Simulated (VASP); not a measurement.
# HfBiSb (P4/nmm) in VASP: further runs

The runs below take HfBiSb through single point, relaxation of cell and atoms, with PBE.

Everything below comes from runs of VASP 6.6.1. Logs are shortened: lines on timing, memory, paths and dates and some standing lists are left out, and cuts for length are marked.

## Step 1: The cell of the first run

It takes space group P4/nmm (No. 129, tetragonal). Conventional cell: a = 4.275 Å, b = 4.275 Å, c = 8.672 Å, α = 90.00°, β = 90.00°, γ = 90.00°. Bi (site symmetry -4m2) has 4 Bi at 3.02 Å and 4 Hf at 3.22 Å and 4 Sb at 3.92 Å within 4.0 Å. Hf (site symmetry 4mm) has 5 Sb at 2.99 to 3.15 Å and 4 Bi at 3.22 Å within 3.9 Å. Sb (site symmetry 4mm) has 5 Hf at 2.99 to 3.15 Å and 4 Sb at 3.68 Å and 4 Bi at 3.92 Å within 4.0 Å.

## Step 2: Single point, PBE

INCAR reads:

```
PREC = Accurate
ENCUT = 520
EDIFF = 1E-6
ISMEAR = -1
SIGMA = 0.05
LREAL = False
LASPH = True
NELM = 100
ALGO = Normal
ISIF = 2
LWAVE = False
LCHARG = True
GGA = PE
LELF = True
LVHAR = True
NBANDS = 39
```

KPOINTS reads:

```
Automatic mesh
0
Gamma
  5 5 3
```

POSCAR reads:

```
HfBiSb
1.0
    4.2753520085      0.0000000000      0.0000000000
    0.0000000000      4.2753520085      0.0000000000
    0.0000000000      0.0000000000      8.6716958475
Bi Hf Sb
2 2 2
Direct
    0.5000000000      0.5000000000      0.0000000000
    0.0000000000      0.0000000000      0.0000000000
    0.5000000000      0.0000000000      0.2769986144
    0.0000000000      0.5000000000      0.7230013856
    0.5000000000      0.0000000000      0.6213526961
    0.0000000000      0.5000000000      0.3786473039
```

Potentials or basis: VASP PAW PBE potentials, release 64 (Bi_d, Hf_pv, Sb).

The run is started by

```console
$ cat potpaw_PBE.64/Bi_d/POTCAR potpaw_PBE.64/Hf_pv/POTCAR potpaw_PBE.64/Sb/POTCAR > POTCAR
$ mpirun -np 1 vasp_std > vasp.out
```

OUTCAR:

```text
PREC = Accurate
   ENCUT = 520
   EDIFF = 1E-6
   ISMEAR = -1
   LREAL = False
   LASPH = True
   NELM = 100
   ISIF = 2
   GGA = PE

 ion  position               nearest neighbor table
   1  0.500  0.500  0.000-   2 3.02   2 3.02   2 3.02   2 3.02   3 3.22   4 3.22   4 3.22   3 3.22

   2  0.000  0.000  0.000-   1 3.02   1 3.02   1 3.02   1 3.02   4 3.22   4 3.22   3 3.22   3 3.22

   3  0.500  0.000  0.277-   5 2.99   6 3.15   6 3.15   6 3.15   6 3.15   1 3.22   2 3.22   2 3.22
                             1 3.22
   4  0.000  0.500  0.723-   6 2.99   5 3.15   5 3.15   5 3.15   5 3.15   1 3.22   1 3.22   2 3.22
                             2 3.22
   5  0.500  0.000  0.621-   3 2.99   4 3.15   4 3.15   4 3.15   4 3.15   6 3.68   6 3.68   6 3.68
                             6 3.68
   6  0.000  0.500  0.379-   4 2.99   3 3.15   3 3.15   3 3.15   3 3.15   5 3.68   5 3.68   5 3.68
                             5 3.68

  LATTYP: Found a simple tetragonal cell.
 ALAT       =     4.2753520085
 C/A-ratio  =     2.0282998523

  Lattice vectors:

 A1 = (   4.2753520085,   0.0000000000,   0.0000000000)
 A2 = (   0.0000000000,   4.2753520085,   0.0000000000)
 A3 = (   0.0000000000,   0.0000000000,   8.6716958475)

Analysis of symmetry for initial positions (statically):
=====================================================================
 Subroutine PRICEL returns:
 Original cell was already a primitive cell.

 Routine SETGRP: Setting up the symmetry group for a
 simple tetragonal supercell.

 Subroutine GETGRP returns: Found 16 space group operations
 (whereof  8 operations were pure point group operations)
 out of a pool of 16 trial point group operations.

The static configuration has the point symmetry D_2d.
 The point group associated with its full space group is D_4h.

Analysis of symmetry for dynamics (positions and initial velocities):
=====================================================================
 Subroutine PRICEL returns:
 Original cell was already a primitive cell.

 Routine SETGRP: Setting up the symmetry group for a
 simple tetragonal supercell.

 Subroutine GETGRP returns: Found 16 space group operations
 (whereof  8 operations were pure point group operations)
 out of a pool of 16 trial point group operations.

The dynamic configuration has the point symmetry D_2d.
 The point group associated with its full space group is D_4h.

 Subroutine INISYM returns: Found 16 space group operations
 (whereof  8 operations are pure point group operations),
 and found     1 'primitive' translations

----------------------------------------------------------------------------------------

                                     Primitive cell

  volume of cell :     158.5068

  direct lattice vectors                    reciprocal lattice vectors
     4.275352008  0.000000000  0.000000000     0.233898869  0.000000000  0.000000000
     0.000000000  4.275352008  0.000000000     0.000000000  0.233898869  0.000000000
     0.000000000  0.000000000  8.671695848     0.000000000  0.000000000  0.115317698

  length of vectors
     4.275352008  4.275352008  8.671695848     0.233898869  0.233898869  0.115317698

  position of ions in fractional coordinates (direct lattice)
     0.500000000  0.500000000  0.000000000
     0.000000000  0.000000000  0.000000000
     0.500000000  0.000000000  0.276998614
     0.000000000  0.500000000  0.723001386
     0.500000000  0.000000000  0.621352696
     0.000000000  0.500000000  0.378647304

  ion indices of the primitive-cell ions
   primitive index   ion index
                 1           1
                 2           2
                 3           3
                 4           4
                 5           5
                 6           6

----------------------------------------------------------------------------------------

 KPOINTS: Automatic mesh

Automatic generation of k-mesh.
 Grid dimensions read from file:
 generate k-points for:    5    5    3

 Generating k-lattice:

  Cartesian coordinates                     Fractional coordinates (reciprocal lattice)
     0.046779774  0.000000000  0.000000000     0.200000000  0.000000000  0.000000000
     0.000000000  0.046779774  0.000000000     0.000000000  0.200000000  0.000000000
     0.000000000  0.000000000  0.038439233     0.000000000  0.000000000  0.333333333

  Length of vectors
     0.046779774  0.046779774  0.038439233

  Shift w.r.t. Gamma in fractional coordinates (k-lattice)
     0.000000000  0.000000000  0.000000000

 Subroutine IBZKPT returns following result:
 ===========================================

 Found     12 irreducible k-points:

 Following reciprocal coordinates:
            Coordinates               Weight
  0.000000  0.000000  0.000000      1.000000
  0.200000  0.000000  0.000000      4.000000
  0.400000  0.000000  0.000000      4.000000
  0.200000  0.200000  0.000000      4.000000
  0.400000  0.200000  0.000000      8.000000
  0.400000  0.400000  0.000000      4.000000
  0.000000  0.000000  0.333333      2.000000
  0.200000  0.000000  0.333333      8.000000
  0.400000  0.000000  0.333333      8.000000
  0.200000  0.200000  0.333333      8.000000
  0.400000  0.200000  0.333333     16.000000
  0.400000  0.400000  0.333333      8.000000
   k-points           NKPTS =     12   k-points in BZ     NKDIM =     12   number of bands    NBANDS=     39
   number of dos      NEDOS =    301   number of ions     NIONS =      6
   total plane-waves  NPLWV =  65536
   dimension x,y,z NGX =    32 NGY =   32 NGZ =   64
   dimension x,y,z NGXF=    64 NGYF=   64 NGZF=  128
   ions per type =               2   2   2
   NGX,Y,Z   is equivalent  to a cutoff of  12.44, 12.44, 12.27 a.u.
   NGXF,Y,Z  is equivalent  to a cutoff of  24.89, 24.89, 24.54 a.u.
 SYSTEM =  unknown system
   PREC   = accura    normal or accurate (medium, high low for compatibility)
   ISTART =      0    job   : 0-new  1-cont  2-samecut
   ICHARG =      2    charge: 1-file 2-atom 10-const
   ISPIN  =      1    spin polarized calculation?
   LNONCOLLINEAR =      F non collinear calculations
   LSORBIT =      F    spin-orbit coupling
   LASPH  =      T    aspherical Exc in radial PAW
   ENCUT  =  520.0 eV  38.22 Ry    6.18 a.u.   7.95  7.95 16.12*2*pi/ulx,y,z
   NELM   =    100;   NELMIN=  2; NELMDL= -5     # of ELM steps
   EDIFF  = 0.1E-05   stopping-criterion for ELM
   LREAL  =      F    real-space projection
   EDIFFG = 0.1E-04   stopping-criterion for IOM
   NSW    =      0    number of steps for IOM
   IBRION =     -1    ionic relax: 0-MD 1-quasi-New 2-CG
   NFREE  =      0    steps in history (QN), initial steepest desc. (CG)
   ISIF   =      2    stress and relaxation
   ISYM   =      2    0-nonsym 1-usesym 2-fastsym
   POTIM  = 0.5000    time-step for ionic-motion
   TEBEG  =    0.0;   TEEND  =   0.0 temperature during run
   PSTRESS=    0.0 pullay stress
   NELECT =      60.0000    total number of electrons
   NUPDOWN=      -1.0000    fix difference up-down
   EMIN   =  10.00;   EMAX   =-10.00  energy-range for DOS
   EFERMI =   0.00;   METHOD = LEGACY
   ISMEAR =    -1;   SIGMA  =   0.05  broadening in eV -4-tet -1-fermi 0-gaus
   EFERMI_NEDOS =   21; number of points for ismear=-14 and -15
   IALGO  =     38    algorithm
   IMIX   =      4    mixing-type and parameters
     AMIX     =   0.40;   BMIX     =  1.00
     AMIX_MAG =   1.60;   BMIX_MAG =  1.00
  volume/ion in A,a.u.               =      26.42       178.28
  Fermi-wavevector in a.u.,A,eV,Ry     =   1.184248  2.237904 19.081399  1.402443
  Thomas-Fermi vector in A             =   2.320466
   LORBIT       =      0    0 simple, 1 ext, 2 COOP (PROOUT), +10 PAW based schemes
   GGA     = PE    functional components
   LHFCALC =     F    Hartree Fock is set to
   AEXX    =    0.0000 exact exchange contribution
   IVDW    =     0    specifies the selected vdW correction
   LEPSILON=     F    determine dielectric tensor
   LRPA    =     F    only Hartree local field effects (RPA)
 non-spin polarized calculation
  energy-cutoff  :      520.00
  volume of cell :      158.51
 maximum number of plane-waves:      4298
 NGX is ok and might be reduce to    32
   NGX = 15   NGY = 15   NGZ = 33

 number of electron      60.0000011 magnetization

 Free energy of the ion-electron system (eV)
  ---------------------------------------------------
  ext. energy  EPLUGINS =         0.00000000
  ---------------------------------------------------
  free energy    TOTEN  =       -36.77848831 eV

  energy without entropy =      -36.75308414  energy(sigma->0) =      -36.76578623

 E-fermi :   7.3134     XC(G=0): -10.5705

 val. band max:        7.2304806198   @ k =   0.2000   0.2000   0.0000
 cond. band min:       7.3435321260   @ k =   0.2000   0.2000   0.3333
 fundamental gap:      0.1130515062
 Fermi energy:         7.3133812802

 k-point     1 :       0.0000    0.0000    0.0000
  band No.  band energies     occupation
      1     -24.2168      2.00000
      2     -24.2168      2.00000
      3     -24.2161      2.00000
      4     -24.2161      2.00000
      5     -24.1612      2.00000
      6     -24.1544      2.00000
[... 31 lines left out ...]
     38      10.5424      0.00000
     39      10.6484      0.00000

 k-point     2 :       0.2000    0.0000    0.0000
  band No.  band energies     occupation
      1     -24.2226      2.00000
      2     -24.2221      2.00000
      3     -24.2160      2.00000
      4     -24.2154      2.00000
      5     -24.1600      2.00000
      6     -24.1545      2.00000
[... 31 lines left out ...]
     38      10.2399      0.00000
     39      10.8833      0.00000

 k-point     3 :       0.4000    0.0000    0.0000
  band No.  band energies     occupation
      1     -24.2319      2.00000
      2     -24.2317      2.00000
      3     -24.2146      2.00000
      4     -24.2144      2.00000
      5     -24.1575      2.00000
      6     -24.1554      2.00000
[... 328 lines left out ...]
 k-point    11 :       0.4000    0.2000    0.3333
  band No.  band energies     occupation
      1     -24.2312      2.00000
      2     -24.2309      2.00000
      3     -24.2204      2.00000
      4     -24.2201      2.00000
      5     -24.1565      2.00000
      6     -24.1553      2.00000
[... 31 lines left out ...]
     38      10.5933      0.00000
     39      11.1238      0.00000

 k-point    12 :       0.4000    0.4000    0.3333
  band No.  band energies     occupation
      1     -24.2302      2.00000
      2     -24.2302      2.00000
      3     -24.2292      2.00000
      4     -24.2290      2.00000
      5     -24.1553      2.00000
      6     -24.1548      2.00000
[... 31 lines left out ...]
     38       9.8050      0.00000
     39      10.9742      0.00000

------------------------ aborting loop because EDIFF is reached ----------------------------------------

  FORCE on cell =-STRESS in cart. coord.  units (eV):
  Direction    XX          YY          ZZ          XY          YZ          ZX
  --------------------------------------------------------------------------------------
  -------------------------------------------------------------------------------------
  Total       -0.1924498     -0.1924498     -0.2699792      0.0000000      0.0000000     -0.0000000
  in kB       -1.9452719     -1.9452719     -2.7289344      0.0000000      0.0000000     -0.0000000
  external PRESSURE =      -2.2064927 kB  Pullay stress =       0.0000000 kB

 VOLUME and BASIS-vectors are now :
 -----------------------------------------------------------------------------
  energy-cutoff  :      520.00
  volume of cell :      158.51
      direct lattice vectors                 reciprocal lattice vectors
     4.275352008  0.000000000  0.000000000     0.233898869  0.000000000  0.000000000
     0.000000000  4.275352008  0.000000000     0.000000000  0.233898869  0.000000000
     0.000000000  0.000000000  8.671695848     0.000000000  0.000000000  0.115317698

 POSITION                                       TOTAL-FORCE (eV/Angst)
 -----------------------------------------------------------------------------------
      2.13768      2.13768      0.00000         0.000000     -0.000000      0.000000
      0.00000      0.00000      0.00000         0.000000      0.000000      0.000000
      2.13768      0.00000      2.40205        -0.000000      0.000000     -0.008770
      0.00000      2.13768      6.26965         0.000000      0.000000      0.008770
      2.13768      0.00000      5.38818        -0.000000     -0.000000     -0.005491
      0.00000      2.13768      3.28351         0.000000      0.000000      0.005491
 -----------------------------------------------------------------------------------
    total drift:                                0.000000     -0.000000     -0.000000

  FREE ENERGIE OF THE ION-ELECTRON SYSTEM (eV)
  ---------------------------------------------------
  free  energy   TOTEN  =       -36.7784883135 eV

  energy  without entropy=      -36.7530841392  energy(sigma->0) =      -36.76578623
```

Run time: 46 s. Hardware: 1 thread of Intel Xeon Platinum 8488C (Sapphire Rapids), shared host; peak memory 0.28 GiB.

Results:

```yaml
Free_energy: -36.7785 eV
Pressure: -0.2 GPa
Largest_force: 0.009 eV/Å
Band_gap_on_the_k_mesh: zero (bands 30 and 31 overlap by 1.00 eV)
```

Forces in eV/Å, atoms in the order of the input:
```
Bi   0.000  0.000  0.000
Bi   0.000  0.000  0.000
Hf   0.000  0.000 -0.009
Hf   0.000  0.000  0.009
Sb   0.000  0.000 -0.005
Sb   0.000  0.000  0.005
```

Caveat: spin-orbit coupling is left out, which moves the levels of the heavy elements.

(Part 1 of 2 ends here.)
